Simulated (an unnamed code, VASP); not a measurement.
# Cross-check of LaSe between VASP and the unnamed code

Wanted: the spread between two codes on one cell, functional and k mesh.

Program: the unnamed code. Level of theory: plane waves, with VASP 6.6.1 beside it; relaxation of cell and atoms at PBE and relaxation of cell and atoms at PBEsol, spin-orbit coupling. Results are calculated unless marked as measured.

## (1) The starting structure

Symmetry: Fm-3m, No. 225, cubic system. The conventional cell has a = 6.120 Å, b = 6.120 Å, c = 6.120 Å, α = 90.00°, β = 90.00°, γ = 90.00°. La has 6 Se at 3.06 Å nearest. Nearest to Se lie 6 La at 3.06 Å. Farther neighbours and most contacts between anions are not listed.

Structure file:

```cif
data_structure
_symmetry_space_group_name_H-M 'Fm-3m'
_symmetry_Int_Tables_number 225
_cell_length_a 6.1200
_cell_length_b 6.1200
_cell_length_c 6.1200
_cell_angle_alpha 90.000
_cell_angle_beta 90.000
_cell_angle_gamma 90.000
_cell_volume 229.22
loop_
_atom_site_label
_atom_site_type_symbol
_atom_site_symmetry_multiplicity
_atom_site_Wyckoff_symbol
_atom_site_fract_x
_atom_site_fract_y
_atom_site_fract_z
_atom_site_occupancy
La1 La 4 a 0.00000 0.00000 0.00000 1
Se1 Se 4 b 0.50000 0.00000 0.00000 1
```

## (2) the unnamed code: relaxation of cell and atoms, PBE

The unnamed code runs on its default PAW (the set named soft_2) files.

The relaxed volume is the usual yardstick between codes: its relative difference is about their pressure difference at one cell divided by the bulk modulus.

File input.yaml:

```yaml
crystal:
  lattice:
    - [0.0, 3.0600019512, 3.0600019512]
    - [3.0600019512, 0.0, 3.0600019512]
    - [3.0600019512, 3.0600019512, 0.0]
  atoms:
    - { symbol: La, position: [0.0, 0.0, 0.0] }
    - { symbol: Se, position: [0.5, 0.5, 0.5] }
hamiltonian:
  xc: pbe
  pseudopotentials: { kind: paw }
kpoints:
  mp_grid: { grid: [12, 12, 12] }
scf:
  occupations: { method: methfessel_paxton, width: 0.15 }
relax:
  f_tol: 0.01
  max_steps: 60
  cell: { stress_tol: 0.05 }
output:
  forces: true
  stress: true
```

Started as:

```console
$ dft run input.yaml --threads 4 --pin off --max-ram 9216MiB --backend cpu --events-out ev --progress --plain --runs-dir out
```

Numbers of over 12 decimals in the logs are rounded to 6 here.

Log:

```text
Engine: dft, x86_64-unknown-linux-gnu
Pseudopotentials: kind: paw
Pseudopotential: La, paw, valence charge 11, recommended cutoff 420 eV (normal), La.paw
Pseudopotential: Se, paw, valence charge 16, recommended cutoff 420 eV (normal), Se.paw
Functional definition: PBE
  parameter kappa = 0.804
  parameter beta = 0.066725
  exchange = pbe_x(kappa = kappa, mu = beta*pi^2/3)
  correlation = pbe_c(beta = beta)
Crystal: 2 atoms, lattice volume = 57.305 Å³
Basis set: ecut = 420 eV, 1139 PW (Γ), exchange–correlation on 60×60×60 points (8 copies of the dense FFT grid, shifted against one another)
Bands: 18, of which v1, the nominal top of the filled ones, is band 14 counted from 1 (13 counted from 0)
Symmetry: 48 space group operations
Space group: Fm-3m (ITA 225), of the structure as read, at distance tolerance 3.9e-5 Å
k-points: 72 of 1728
Non-local potential: La, projectors of the file, l = 0: 3, l = 1: 2, l = 2: 2, l = 3: 3
Non-local potential: Se, projectors of the file, l = 0: 2, l = 1: 2, l = 2: 3, l = 3: 1
PAW form: soft (Blöchl's): semilocal exchange-correlation on the pseudo side does not see the compensation charge
PAW one-centre angular grid: La, 590 points (default); XC on 64 Gauss nodes
PAW one-centre angular grid: Se, 590 points (default); XC on 64 Gauss nodes
Initial density: superposition of atomic densities (neutral atoms: chi_scale 0, normalization atom), corrected by the library's trained network
Initial wavefunctions: pseudopotential atomic-orbital guess
Functional: x = pbe(κ = 0.804, μ = 0.219515), c = pbe(β = 0.066725)
SCF iter   1: F=—  HF=-11723.160783 eV  |F-HF|=—  |Δ(HF+E_count)|=         —  Δρ=1.52e-3  dr2=1.26e-3  ethr=1.77e-3  ⟨swp⟩=4.0  Hψ=5038  notcnv=0
preconditioner: auto → Kerker (q_TF=auto, 2.407 Å⁻¹)  [metal: Δε(μ)=0.040 eV  Ē_g=11.559 eV  σ=0.150 eV  W_gap=0.22  n_scr=14 (ndim 8)  ℏωp=19.0 eV  f_vac=0.000  D(μ)=1.13/eV (n_scr^D=8)]
SCF iter   2: F=—  HF=-11723.159874 eV  |F-HF|=—  |Δ(HF+E_count)|=   9.09e-4  S|Δr|=    0.00e0  Δρ=7.01e-4  dr2=2.75e-4  ethr=4.67e-6  ⟨swp⟩=2.0  Hψ=2482  notcnv=0
SCF iter   3: F=—  HF=-11723.159843 eV  |F-HF|=—  |Δ(HF+E_count)|=   3.13e-5  S|Δr|=    0.00e0  Δρ=1.70e-4  dr2=2.06e-5  ethr=1.02e-6  ⟨swp⟩=2.4  Hψ=2165  notcnv=0
SCF iter   4: F=—  HF=-11723.159841 eV  |F-HF|=—  |Δ(HF+E_count)|=   1.27e-6  S|Δr|=    0.00e0  Δρ=9.33e-5  dr2=7.95e-6  ethr=7.63e-8  ⟨swp⟩=2.0  Hψ=2236  notcnv=0
SCF iter   5: F=—  HF=-11723.159842 eV  |F-HF|=—  |Δ(HF+E_count)|=   1.01e-6  S|Δr|=    0.00e0  Δρ=3.86e-5  dr2=1.08e-6  ethr=2.94e-8  ⟨swp⟩=2.0  Hψ=1611  notcnv=0
SCF iter   6: F=-11723.159843 eV  HF=-11723.159843 eV  |F-HF|=2.04e-8  |Δ(HF+E_count)|=   4.04e-7  S|Δr|=    0.00e0  Δρ=1.03e-5  dr2=8.35e-8  ethr=3.70e-10  ⟨swp⟩=3.4  Hψ=5384  notcnv=0
SCF 1 converged in 6 iterations: F = -11723.159843 eV  dr2 = 8.35e-8
  greatest PAW one-centre occupation: 1.000 electrons in one spin orbital (limit 2), on the Se atom at site 1 (counted from 0), in its partial waves of l = 2
relax step   1: F+E_penalty+E_count = -11723.15984283 eV  Δ(F+E_penalty+E_count) = +0.000e0 eV  max|allowed force component| = 2.472e-29 eV/Å  Δτ_max = 0.0000 Å  P = -0.483 GPa  Ω = 57.305 Å³  (6 SCF iters, dr2 threshold 1.00e-7 eV, accepted)
[...]
relax step   2: F+E_penalty+E_count = -11723.15996106 eV  Δ(F+E_penalty+E_count) = -1.182e-4 eV  max|allowed force component| = 4.717e-30 eV/Å  Δτ_max = 0.0000 Å  P = +0.458 GPa  Ω = 56.526 Å³  energy of the carried Pulay correction = +2.831e-5 eV  (5 SCF iters, dr2 threshold 2.00e-7 eV, accepted)
[...]
relax step   3: F+E_penalty+E_count = -11723.16047492 eV  Δ(F+E_penalty+E_count) = -5.139e-4 eV  max|allowed force component| = 6.574e-31 eV/Å  Δτ_max = 0.0000 Å  P = -0.006 GPa  Ω = 56.903 Å³  energy of the carried Pulay correction = +1.458e-5 eV  (4 SCF iters, dr2 threshold 2.00e-7 eV, accepted)
[...]
relax step   4: F+E_penalty+E_count = -11723.16045882 eV  Δ(F+E_penalty+E_count) = +1.610e-5 eV  max|allowed force component| = 3.994e-30 eV/Å  Δτ_max = 0.0000 Å  P = -0.006 GPa  Ω = 56.903 Å³  stress off target by 5.50e-3 GPa  SCF on the basis re-selected at this cell (its energy is not comparable with the rows above)  (6 SCF iters)
basis re-selected at this cell: Δ(F+E_penalty+E_count) = +1.610e-5 eV, ΔP = +0.000 GPa vs the last step (what re-selecting the basis moved, of the pressure what is left beyond the Pulay correction that the steps carried, after the strain that the cell walked since its last selection, with what the two solves' SCF thresholds leave and, on support functions, any second-order correction that the steps lacked; it is no m [...]
SCF converged after 6 iterations
Stability not checked: this state was not tested for a lower state beside it, because cold or Methfessel-Paxton smearing, or corrected tetrahedra, fill the levels in a way that the test cannot read (fill_not_monotonic; see scf.lower_state_search)
Free energy (F): -11723.160459 eV
Harris-Foulkes:  -11723.160459 eV  (|F-HF|=3.64e-12)
Internal energy: -11723.161093 eV  (E = F + TS)
E sigma→0 (E₀):  -11723.160617 eV
Entropy (-TS):   0.000635 eV (0.317 meV/atom)
Fermi energy:    11.911406 eV
--- Per-component energies (eV) ---
  E_band       = -385.117215
  E_kinetic    = 311.771394
  E_local      = -2838.786724  (includes V_loc(G=0)·N_el)
  E_nonlocal   = -499.422058
  E_hartree    = 1366.828249
  E_xc         = -244.459324
  E_vxc        = -247.063174  (∫ρ·V_xc dr)
  E_paw        = -7328.506967  (= ΣΔE_a)
  E_vpaw       = 154.727459  (= ΣTr[D̂ρ^β])
  E_aug_tail   = -0.000594  (compensation charges beyond the density's cutoff)
  E_ewald      = -2490.585070
  E_smearing   = 0.000635  (= −TS)
  E_closure    = 0.000000  (closes the sum)
  Σ components = -11723.160459   (vs F -11723.160459, Δ=0.00e0)
--- Forces (eV/Å), atoms counted from 1 ---
  atom   1  La    -0.00000000     0.00000000     0.00000000
  atom   2  Se     0.00000000    -0.00000000     0.00000000
  max |Σ_I F_I| component: 7.79e-30 eV/Å
--- Stress (GPa, compression-positive) ---
       -0.005504      -0.000000      -0.000000
       -0.000000      -0.005504       0.000000
       -0.000000      -0.000000      -0.005504
  P = ⅓ Tr σ = -0.0055 GPa (-0.055 kbar)
--- Relaxed structure (3 steps of the walk, 3 accepted, 1 SCFs on fresh bases) ---
  F+E_penalty+E_count = -11723.16045882 eV   max|allowed force component| = 3.994e-30 eV/Å   (the final SCF, on the basis selected at the relaxed cell)
  cell:  # Å, volume = 56.9026 Å³
    - [0, 3.052816, 3.052816]
    - [3.052816, 0, 3.052816]
    - [3.052816, 3.052816, 0]
  atoms:
    - { symbol: La, position: [0, 0, 0] }
    - { symbol: Se, position: [0.5, 0.5, 0.5] }
```

The job ended after 3 s (4 threads of Intel Xeon 6975P-C (Granite Rapids), shared host; peak memory 0.46 GiB).

## (3) VASP: relaxation of cell and atoms, PBE

The same cell, functional, mesh and smearing now go to VASP, with its own data sets and cutoff.

Lines of VASP's logs that name or quote its potential files are left out.

File INCAR:

```
SYSTEM = LaSe
PREC = Accurate
ENCUT = 450
EDIFF = 1E-06
NELM = 100
ISMEAR = 1
SIGMA = 0.15
LREAL = .FALSE.
ALGO = Normal
GGA = PE
NBANDS = 14
LORBIT = 11
LWAVE = .FALSE.
LCHARG = .FALSE.
KPAR = 2
IBRION = 2
NSW = 50
ISIF = 3
EDIFFG = -0.004
```

File POSCAR:

```
LaSe
1.0
    0.0000000000      3.0600019512      3.0600019512
    3.0600019512      0.0000000000      3.0600019512
    3.0600019512      3.0600019512      0.0000000000
La Se
1 1
Direct
    0.0000000000      0.0000000000      0.0000000000
    0.5000000000      0.5000000000      0.5000000000
```

File KPOINTS:

```
Automatic mesh
0
Gamma
12 12 12
0 0 0
```

PAW data sets: La and Se (PBE family, release 64).

Started as:

```console
$ mpirun -np 2 vasp_std
```

Log:

```text
[banner, memory and clock lines left out]
running    2 mpi-ranks, on    1 nodes
 distrk:  each k-point on    1 cores,    2 groups
 distr:  one band on    1 cores,    1 groups

 POSCAR found type information on POSCAR LaSe
 POSCAR found :  2 types and       2 ions
 LDA part: xc-table for (Slater+PW92), standard interpolation
 POSCAR, INCAR and KPOINTS ok, starting setup
 FFT: planning ... GRIDC
 FFT: planning ... GRID_SOFT
 FFT: planning ... GRID
 WAVECAR not read
 entering main loop
       N       E                     dE             d eps       ncg     rms          rms(c)
DAV:   1     0.144580509448E+03    0.14458E+03   -0.54398E+03  2016   0.133E+03
DAV:   2     0.305365898044E+01   -0.14153E+03   -0.13521E+03  2672   0.224E+02
DAV:   3    -0.114775779146E+02   -0.14531E+02   -0.14182E+02  2858   0.105E+02
DAV:   4    -0.124136896120E+02   -0.93611E+00   -0.77077E+00  3706   0.186E+01
DAV:   5    -0.124541151728E+02   -0.40426E-01   -0.40157E-01  2864   0.383E+00    0.335E+00
DAV:   6    -0.123758727476E+02    0.78242E-01   -0.18524E-01  2882   0.257E+00    0.216E+00
DAV:   7    -0.123782640437E+02   -0.23913E-02   -0.15566E-01  3526   0.300E+00    0.767E-01
DAV:   8    -0.123822280190E+02   -0.39640E-02   -0.21779E-02  3660   0.928E-01    0.219E-01
DAV:   9    -0.123820268815E+02    0.20114E-03   -0.29584E-03  3386   0.388E-01    0.962E-02
DAV:  10    -0.123819785514E+02    0.48330E-04   -0.24765E-04  3438   0.150E-01    0.298E-02
DAV:  11    -0.123819714299E+02    0.71215E-05   -0.34756E-04  3514   0.138E-01    0.171E-02
DAV:  12    -0.123819625076E+02    0.89223E-05   -0.68277E-05  3586   0.744E-02    0.439E-03
DAV:  13    -0.123819626345E+02   -0.12695E-06   -0.16215E-06  2348   0.107E-02
   1 F= -.12381963E+02 E0= -.12382176E+02  d E =-.123820E+02
 curvature:   0.00 expect dE= 0.000E+00 dE for cont linesearch  0.000E+00
 trial: gam= 0.00000 g(F)=  0.359E-61 g(S)=  0.309E-02 ort = 0.000E+00 (trialstep = 0.100E+01)
 search vector abs. value=  0.309E-02
 bond charge predicted
       N       E                     dE             d eps       ncg     rms          rms(c)
DAV:   1    -0.124020640944E+02   -0.20102E-01   -0.58052E-01  2730   0.709E+00    0.730E-01
DAV:   2    -0.123858491534E+02    0.16215E-01   -0.51209E-02  3346   0.303E+00    0.291E-01
DAV:   3    -0.123823486142E+02    0.35005E-02   -0.16769E-02  3406   0.110E+00    0.916E-02
DAV:   4    -0.123823478476E+02    0.76659E-06   -0.11290E-03  3570   0.305E-01    0.511E-02
DAV:   5    -0.123823813136E+02   -0.33466E-04   -0.38134E-04  3392   0.179E-01    0.355E-02
DAV:   6    -0.123823698185E+02    0.11495E-04   -0.10501E-04  3508   0.115E-01    0.842E-03
DAV:   7    -0.123823675625E+02    0.22560E-05   -0.30958E-05  3666   0.454E-02    0.325E-03
DAV:   8    -0.123823668857E+02    0.67678E-06   -0.25665E-06  2460   0.165E-02
   2 F= -.12382367E+02 E0= -.12382579E+02  d E =-.404251E-03
 trial-energy change:   -0.000404  1 .order   -0.000364   -0.003088    0.002361
 step:   0.5777(harm=  0.5667)  dis= 0.00000  next Energy=   -12.382862 (dE=-0.900E-03)
 bond charge predicted
       N       E                     dE             d eps       ncg     rms          rms(c)
DAV:   1    -0.123864595170E+02   -0.40920E-02   -0.10381E-01  2712   0.296E+00    0.315E-01
DAV:   2    -0.123834476679E+02    0.30118E-02   -0.11272E-02  3374   0.136E+00    0.116E-01
DAV:   3    -0.123828811380E+02    0.56653E-03   -0.22316E-03  3428   0.379E-01    0.324E-02
DAV:   4    -0.123828711485E+02    0.99895E-05   -0.12911E-04  3710   0.774E-02    0.242E-02
DAV:   5    -0.123828684477E+02    0.27008E-05   -0.28580E-05  3358   0.351E-02    0.552E-03
DAV:   6    -0.123828673562E+02    0.10915E-05   -0.12251E-05  3418   0.317E-02    0.182E-03
DAV:   7    -0.123828671656E+02    0.19064E-06   -0.63617E-07  2148   0.901E-03
   3 F= -.12382867E+02 E0= -.12383080E+02  d E =-.904531E-03
 curvature:  -0.28 expect dE=-0.640E-07 dE for cont linesearch -0.640E-07
 trial: gam= 0.00000 g(F)=  0.749E-61 g(S)=  0.226E-06 ort =-0.264E-04 (trialstep = 0.916E+00)
 search vector abs. value=  0.226E-06
 reached required accuracy - stopping structural energy minimisation
```

OUTCAR, selected parts (step 3):

```text
ion  position               nearest neighbor table
   1  0.000  0.000  0.000-   2 3.06   2 3.06   2 3.06   2 3.06   2 3.06   2 3.06
   2  0.500  0.500  0.500-   1 3.06   1 3.06   1 3.06   1 3.06   1 3.06   1 3.06

  LATTYP: Found a face centered cubic cell.
 ALAT       =     6.1200039024

 Subroutine GETGRP returns: Found 48 space group operations
 (whereof 48 operations were pure point group operations)

The static configuration has the point symmetry O_h .

 Found     72 irreducible k-points:

   k-points           NKPTS =     72   k-points in BZ     NKDIM =     72   number of bands    NBANDS=     14

   dimension x,y,z NGX =    30 NGY =   30 NGZ =   30
   dimension x,y,z NGXF=    60 NGYF=   60 NGZF=   60

   ENCUT  =  450.0 eV  33.07 Ry    5.75 a.u.   7.49  7.49  7.49*2*pi/ulx,y,z

   NELECT =      17.0000    total number of electrons

 k-points in reciprocal lattice and weights: Automatic mesh
   0.00000000  0.00000000  0.00000000       0.001
   0.08333333  0.00000000  0.00000000       0.005
   0.16666667  0.00000000  0.00000000       0.005
   0.25000000  0.00000000  0.00000000       0.005
   0.33333333  0.00000000  0.00000000       0.005
   0.41666667  0.00000000  0.00000000       0.005
   0.50000000  0.00000000  0.00000000       0.002
   0.08333333  0.08333333  0.00000000       0.003
   0.16666667  0.08333333  0.00000000       0.014
[...]
-0.33333333  0.50000000  0.16666667       0.007
  -0.25000000  0.50000000  0.25000000       0.003

 average (electrostatic) potential at core
       1 -96.8922       2 -51.3587

 E-fermi :   7.8599

 k-point     1 :       0.0000    0.0000    0.0000
  band No.  band energies     occupation
    ...
      4      -9.0855      2.00000
      5      -6.2607      2.00000
      6       4.8968      2.00000
      7       4.8968      2.00000
      8       4.8968      2.00000
      9       7.9719      0.04956
     10       7.9719      0.04956
     11       7.9719      0.04956
     12       8.8347     -0.00000
     13       8.8347     -0.00000
    ...

 k-point     2 :       0.0833    0.0000    0.0000
  band No.  band energies     occupation
    ...
      4      -9.0878      2.00000
      5      -6.1614      2.00000
      6       4.6136      2.00000
      7       4.7454      2.00000
      8       4.7454      2.00000
      9       7.9473      0.17598
     10       8.0644     -0.06603
     11       8.0644     -0.06603
     12       8.9826     -0.00000
     13       8.9826     -0.00000
    ...

 k-point     3 :       0.1667    0.0000    0.0000
  band No.  band energies     occupation
    ...
      4      -9.0941      2.00000
      5      -5.9102      2.00000
      6       3.9912      2.00000
      7       4.3957      2.00000
      8       4.3957      2.00000
      9       7.9384      0.23482
     10       8.3124     -0.00017
     11       8.3124     -0.00017
     12       9.2175     -0.00000
     13       9.2175     -0.00000
    ...

  Total        0.0017671      0.0017671      0.0017671     -0.0000000      0.0000000     -0.0000000
  in kB        0.0498344      0.0498344      0.0498344     -0.0000000      0.0000000     -0.0000000
  external PRESSURE =       0.0498344 kB  Pullay stress =       0.0000000 kB

  energy-cutoff  :      450.00
  volume of cell :       56.81
      direct lattice vectors                 reciprocal lattice vectors
    -0.000000000  3.051194313  3.051194313    -0.163870258  0.163870258  0.163870258
     3.051194313  0.000000000  3.051194313     0.163870258 -0.163870258  0.163870258
     3.051194313  3.051194313  0.000000000     0.163870258  0.163870258 -0.163870258

 POSITION                                       TOTAL-FORCE (eV/Angst)
 -----------------------------------------------------------------------------------
     -0.00000      0.00000      0.00000         0.000000      0.000000     -0.000000
      3.05119      3.05119      3.05119        -0.000000     -0.000000      0.000000
 -----------------------------------------------------------------------------------
    total drift:                               -0.000000      0.000000      0.000000

  FREE ENERGIE OF THE ION-ELECTRON SYSTEM (eV)
  ---------------------------------------------------
  free  energy   TOTEN  =       -12.3828671656 eV

  energy  without entropy=      -12.3835058608  energy(sigma->0) =      -12.38308006

 reached required accuracy - stopping structural energy minimisation

 total charge
# of ion       s       p       d       f       tot
--------------------------------------------------
    1        2.003   5.644   0.719   0.174   8.540
    2        1.437   2.446   0.033   0.000   3.915
--------------------------------------------------
tot          3.440   8.089   0.752   0.174  12.455

[... 3 further parts left out ...]
```

CONTCAR:

```
LaSe
   1.00000000000000
    -0.0000000000000000    3.0511943132776529    3.0511943132776529
     3.0511943132776529    0.0000000000000000    3.0511943132776529
     3.0511943132776529    3.0511943132776529    0.0000000000000000
  La              Se
     1     1
Direct
     0.0000000000000000    0.0000000000000000    0.0000000000000000
     0.5000000000000000    0.5000000000000000    0.5000000000000000
```

## (4) Comparison

Known differences besides the PAW data sets themselves: both relaxations stop at a tolerance, which leaves soft axes loose, and VASP keeps its plane-wave basis; the data sets hold 27 valence electrons in the unnamed code (default PAW (the set named soft_2) files) and 17 in VASP; the cutoff is 420 eV in the unnamed code and 450 eV in VASP; VASP leaves aspherical gradient terms in its spheres out (LASPH is not set), the unnamed code keeps them; the unnamed code adds a Pulay correction to the stress that steers its cell, VASP none. Total energies have different zeros and are not compared.

Compared:

```tsv
quantity	unnamed code	VASP	difference
volume (Å³)	56.90	56.81	+0.16 %
edge a after relaxation, in the typed setting (Å)	4.317	4.315	+0.05 %
```

The walks stopped with -0.01 GPa left in the unnamed code and 0.00 GPa in VASP; each walk ends within a tolerance, so the volume difference is uncertain by about these residues over the bulk modulus, most in soft cells.

(Part 1 of 2 ends here.)

[Lines on the potential files, build, host, timing and source positions are cut from VASP's logs without a mark.]

[Logs are printed without paths, hosts, clocks, repeated set-up lines and the standing remarks that a program may print on its own settings, such as how far it seeks lower states.]

[Hosts, paths, dates, database ids (printed as entryN), source tags and the programs' standing remarks are cut or masked in the printed files.]
